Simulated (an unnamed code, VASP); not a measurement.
## LaCuSeO in two plane-wave programs

One calculation is typed for both programs; each brings its own data sets and cutoff. How far apart do they land?

Main program and level: unnamed code; plane waves, with VASP 6.6.1 beside it; band structure at PBE, band structure at LDA, DFT+U and band structure at LDA, spin-orbit coupling.

### 1. Set-up

It takes space group P4/nmm (No. 129, tetragonal). The conventional cell has a = 4.067 Å, b = 4.067 Å, c = 8.797 Å, α = 90.00°, β = 90.00°, γ = 90.00°. Nearest to La lie 4 O at 2.37 Å. Nearest to Se lie 4 Cu at 2.50 Å. Nearest to Cu lie 4 Se at 2.50 Å. Nearest to O lie 4 La at 2.37 Å. Farther neighbours and most contacts between anions are not listed.

### 2. The unnamed code: band structure, PBE

The unnamed code runs on its default PAW (the set named soft_2) files.

The same path points are solved in both programs, so levels can be compared one by one.

The input, input.yaml:

```yaml
crystal:
  lattice:
    - [4.06712, 0.0, 0.0]
    - [0.0, 4.06712, 0.0]
    - [0.0, 0.0, 8.7975]
  atoms:
    - { symbol: La, position: [0.0, 0.5, 0.8615238385] }
    - { symbol: La, position: [0.5, 0.0, 0.1384761615] }
    - { symbol: Se, position: [0.0, 0.5, 0.3353802101] }
    - { symbol: Se, position: [0.5, 0.0, 0.6646197899] }
    - { symbol: Cu, position: [0.0, 0.0, 0.5] }
    - { symbol: Cu, position: [0.5, 0.5, 0.5] }
    - { symbol: O, position: [0.0, 0.0, 0.0] }
    - { symbol: O, position: [0.5, 0.5, 0.0] }
hamiltonian:
  xc: pbe
  pseudopotentials: { kind: paw }
kpoints:
  mp_grid: { grid: [6, 6, 4] }
  band_path:
    path:
      - [0.0, 0.0, 0.0]
      - [0.0, 0.14286, 0.0]
      - [0.0, 0.28571, 0.0]
      - [0.0, 0.5, 0.0]
      - [0.07143, 0.5, 0.0]
      - [0.28571, 0.5, 0.0]
      - [0.42857, 0.5, 0.0]
      - [0.42857, 0.42857, 0.0]
      - [0.28571, 0.28571, 0.0]
      - [0.07143, 0.07143, 0.0]
      - [0.0, 0.0, 0.0]
      - [0.0, 0.0, 0.14286]
      - [0.0, 0.0, 0.35714]
      - [0.0, 0.0, 0.5]
      - [0.0, 0.14286, 0.5]
      - [0.0, 0.28571, 0.5]
      - [0.0, 0.5, 0.5]
      - [0.07143, 0.5, 0.5]
      - [0.28571, 0.5, 0.5]
      - [0.42857, 0.5, 0.5]
      - [0.5, 0.5, 0.5]
      - [0.28571, 0.28571, 0.5]
      - [0.14286, 0.14286, 0.5]
      - [0.0, 0.5, 0.0]
      - [0.0, 0.5, 0.14286]
      - [0.0, 0.5, 0.35714]
      - [0.0, 0.5, 0.5]
      - [0.5, 0.5, 0.14286]
      - [0.5, 0.5, 0.28571]
      - [0.5, 0.5, 0.5]
    npoints: 1
scf:
  occupations: { method: gaussian, width: 0.03 }
  n_extra_bands: 10
output:
  forces: true
  stress: true
  eigenvalues: true
  write_density: true
  write_potential: true
  elf: true
  volumetric_format: npy
```

The run is started by

```sh
> dft run input.yaml --threads 4 --pin off --max-ram 9216MiB --backend cpu --events-out ev --progress --plain --runs-dir out
```

Numbers of over 12 decimals in the logs are rounded to 6 here.

The program printed:

```text
scf.n_extra_bands = 10 over 52 filled bands (N_el = 104.0): the run solves 62 bands
Engine: dft, aarch64-unknown-linux-gnu
Pseudopotentials: kind: paw
Pseudopotential: La, paw, valence charge 11, recommended cutoff 420 eV (normal), La.paw
Pseudopotential: Se, paw, valence charge 16, recommended cutoff 420 eV (normal), Se.paw
Pseudopotential: Cu, paw, valence charge 19, recommended cutoff 420 eV (normal), Cu.paw
Pseudopotential: O, paw, valence charge 6, recommended cutoff 420 eV (normal), O.paw
Functional definition: PBE
  parameter kappa = 0.804
  parameter beta = 0.066725
  exchange = pbe_x(kappa = kappa, mu = beta*pi^2/3)
  correlation = pbe_c(beta = beta)
Crystal: 8 atoms, lattice volume = 145.524 Å³
Basis set: ecut = 420 eV, 2837 PW (Γ), exchange–correlation on 60×60×120 points (8 copies of the dense FFT grid, shifted against one another)
Bands: 62, of which v1, the nominal top of the filled ones, is band 52 counted from 1 (51 counted from 0)
Symmetry: 16 space group operations
Space group: P4/nmm (ITA 129), of the structure as read, at distance tolerance 5.3e-5 Å
k-points: 30 of 144
Non-local potential: La, projectors of the file, l = 0: 3, l = 1: 2, l = 2: 2, l = 3: 3
Non-local potential: Se, projectors of the file, l = 0: 2, l = 1: 2, l = 2: 3, l = 3: 1
Non-local potential: Cu, projectors of the file, l = 0: 3, l = 1: 2, l = 2: 3, l = 3: 1
Non-local potential: O, projectors of the file, l = 0: 2, l = 1: 2, l = 2: 1
PAW form: soft (Blöchl's): semilocal exchange-correlation on the pseudo side does not see the compensation charge
PAW one-centre angular grid: La, 590 points (default); XC on 64 Gauss nodes
PAW one-centre angular grid: Se, 590 points (default); XC on 64 Gauss nodes
PAW one-centre angular grid: Cu, 590 points (default); XC on 64 Gauss nodes
PAW one-centre angular grid: O, 110 points (default); XC on 64 Gauss nodes
Initial density: superposition of atomic densities (neutral atoms: chi_scale 0, normalization atom), corrected by the library's trained network
Initial wavefunctions: pseudopotential atomic-orbital guess
Functional: x = pbe(κ = 0.804, μ = 0.219515), c = pbe(β = 0.066725)
SCF iter   1: F=—  HF=-37834.639412 eV  |F-HF|=—  |Δ(HF+E_count)|=         —  Δρ=2.24e-3  dr2=5.33e-3  ethr=1.77e-3  ⟨swp⟩=7.1  Hψ=6844  notcnv=0
preconditioner: auto → Resta (q_TF=auto, 2.580 Å⁻¹)  ε∞=7.6  [insulator: Δε(μ)=1.468 eV  Ē_g=9.568 eV  σ=0.030 eV  W_gap=1.00  n_scr=38 (ndim 8)  ℏωp=24.6 eV  f_vac=0.001  D(μ)=0.00/eV (n_scr^D=0)  ε∞_Penn≈7.6]
SCF iter   2: F=—  HF=-37834.641074 eV  |F-HF|=—  |Δ(HF+E_count)|=   1.66e-3  Δρ=1.88e-3  dr2=3.05e-3  ethr=5.13e-6  ⟨swp⟩=2.5  Hψ=3935  notcnv=0  defer=104
SCF iter   3: F=—  HF=-37834.641384 eV  |F-HF|=—  |Δ(HF+E_count)|=   3.10e-4  Δρ=1.32e-3  dr2=2.01e-3  ethr=2.93e-6  ⟨swp⟩=2.0  Hψ=3358  notcnv=0  defer=104
SCF iter   4: F=—  HF=-37834.641276 eV  |F-HF|=—  |Δ(HF+E_count)|=   1.09e-4  Δρ=2.06e-4  dr2=5.85e-5  ethr=1.94e-6  ⟨swp⟩=2.0  Hψ=2381  notcnv=0  defer=104
SCF iter   5: F=—  HF=-37834.641189 eV  |F-HF|=—  |Δ(HF+E_count)|=   8.69e-5  Δρ=1.35e-4  dr2=3.07e-5  ethr=5.62e-8  ⟨swp⟩=2.0  Hψ=3133  notcnv=0  defer=104
SCF iter   6: F=—  HF=-37834.641195 eV  |F-HF|=—  |Δ(HF+E_count)|=   6.47e-6  Δρ=3.99e-5  dr2=2.98e-6  ethr=2.95e-8  ⟨swp⟩=2.0  Hψ=2698  notcnv=0  defer=104
SCF iter   7: F=—  HF=-37834.641196 eV  |F-HF|=—  |Δ(HF+E_count)|=   5.54e-7  Δρ=2.62e-5  dr2=9.14e-7  ethr=2.87e-9  ⟨swp⟩=2.0  Hψ=3136  notcnv=0  defer=104
SCF iter   8: F=—  HF=-37834.641196 eV  |F-HF|=—  |Δ(HF+E_count)|=   1.94e-7  Δρ=1.73e-5  dr2=3.19e-7  ethr=8.78e-10  ⟨swp⟩=2.0  Hψ=2584  notcnv=0  defer=104
SCF iter   9: F=-37834.641196 eV  HF=-37834.641196 eV  |F-HF|=2.53e-9  |Δ(HF+E_count)|=   6.54e-8  Δρ=2.55e-6  dr2=1.15e-8  ethr=9.62e-11  ⟨swp⟩=12.7  Hψ=14146  notcnv=0
SCF 1 converged in 9 iterations: F = -37834.641196 eV  dr2 = 1.15e-8
  greatest PAW one-centre occupation: 1.000 electrons in one spin orbital (limit 2), on the Cu atom at site 5 (counted from 0), in its partial waves of l = 0
NSCF: frozen V_eff on 30 k-points
SCF converged after 9 iterations
Free energy (F): -37834.641196 eV
Harris-Foulkes:  -37834.641196 eV  (|F-HF|=2.53e-9)
Internal energy: -37834.641196 eV  (E = F + TS)
E sigma→0 (E₀):  -37834.641196 eV
Fermi energy:    12.829114 eV
--- Per-component energies (eV) ---
  E_band       = -1549.980698
  E_kinetic    = 1577.532396
  E_local      = -19512.489759  (includes V_loc(G=0)·N_el)
  E_nonlocal   = -102.213707
  E_hartree    = 9049.591872
  E_xc         = -815.223827
  E_vxc        = -912.988909  (∫ρ·V_xc dr)
  E_paw        = -18316.892260  (= ΣΔE_a)
  E_vpaw       = -699.004465  (= ΣTr[D̂ρ^β])
  E_aug_tail   = 0.004202  (compensation charges beyond the density's cutoff)
  E_ewald      = -9714.950114
  E_smearing   = -0.000000  (= −TS)
  E_closure    = -0.000000  (closes the sum)
  Σ components = -37834.641196   (vs F -37834.641196, Δ=0.00e0)
--- Forces (eV/Å), atoms counted from 1 ---
  atom   1  La     0.00000000     0.00000000    -0.39718475
  atom   2  La     0.00000000     0.00000000     0.39718475
  atom   3  Se     0.00000000     0.00000000    -0.35952086
  atom   4  Se     0.00000000     0.00000000     0.35952086
  atom   5  Cu     0.00000000     0.00000000    -0.00000000
  atom   6  Cu     0.00000000     0.00000000    -0.00000000
  atom   7  O      0.00000000     0.00000000     0.00000000
  atom   8  O      0.00000000     0.00000000     0.00000000
  max |Σ_I F_I| component: 2.60e-18 eV/Å
--- Stress (GPa, compression-positive) ---
        1.637628       0.000000       0.000000
        0.000000       1.637628       0.000000
        0.000000       0.000000       1.719675
  P = ⅓ Tr σ = 1.6650 GPa (16.650 kbar)
--- Band table (eV; the first three rows and the last of 30) ---
  k-point 0: bands = [... 48 lower, 10.6735, 11.5984, 12.0916, 12.0916, 13.5662, 13.6000, 14.0481, 14.1621, ... 6 higher]
  k-point 1: bands = [... 48 lower, 10.6735, 11.3618, 12.0432, 12.0432, 13.6010, 13.8837, 14.0846, 14.0975, ... 6 higher]
  k-point 2: bands = [... 48 lower, 10.6735, 11.1424, 11.9942, 11.9942, 13.6519, 13.9895, 14.1299, 14.1680, ... 6 higher]
  k-point 29: bands = [... 48 lower, 10.1337, 10.1337, 10.8089, 10.8089, 14.5150, 14.5150, 14.7176, 14.7176, ... 6 higher]
```

Run time: 9.2 s. Hardware: 4 threads of Arm Neoverse V1, shared host; peak memory 0.69 GiB.

In the SCF lines HF is the Harris–Foulkes energy and dr2 the Hartree energy of the density residual, in eV; the loop may stop once dr2 is under the threshold and the program's other checks hold. Hψ counts applications of the Hamiltonian.

[end of part 1 of 3]

[Lines on the potential files, build, host, timing and source positions are cut from VASP's logs without a mark.]

[Logs are printed without paths, hosts, clocks, repeated set-up lines and the standing remarks that a program may print on its own settings, such as how far it seeks lower states.]

[Hosts, paths, dates, database ids (printed as entryN), source tags and the programs' standing remarks are cut or masked in the printed files.]
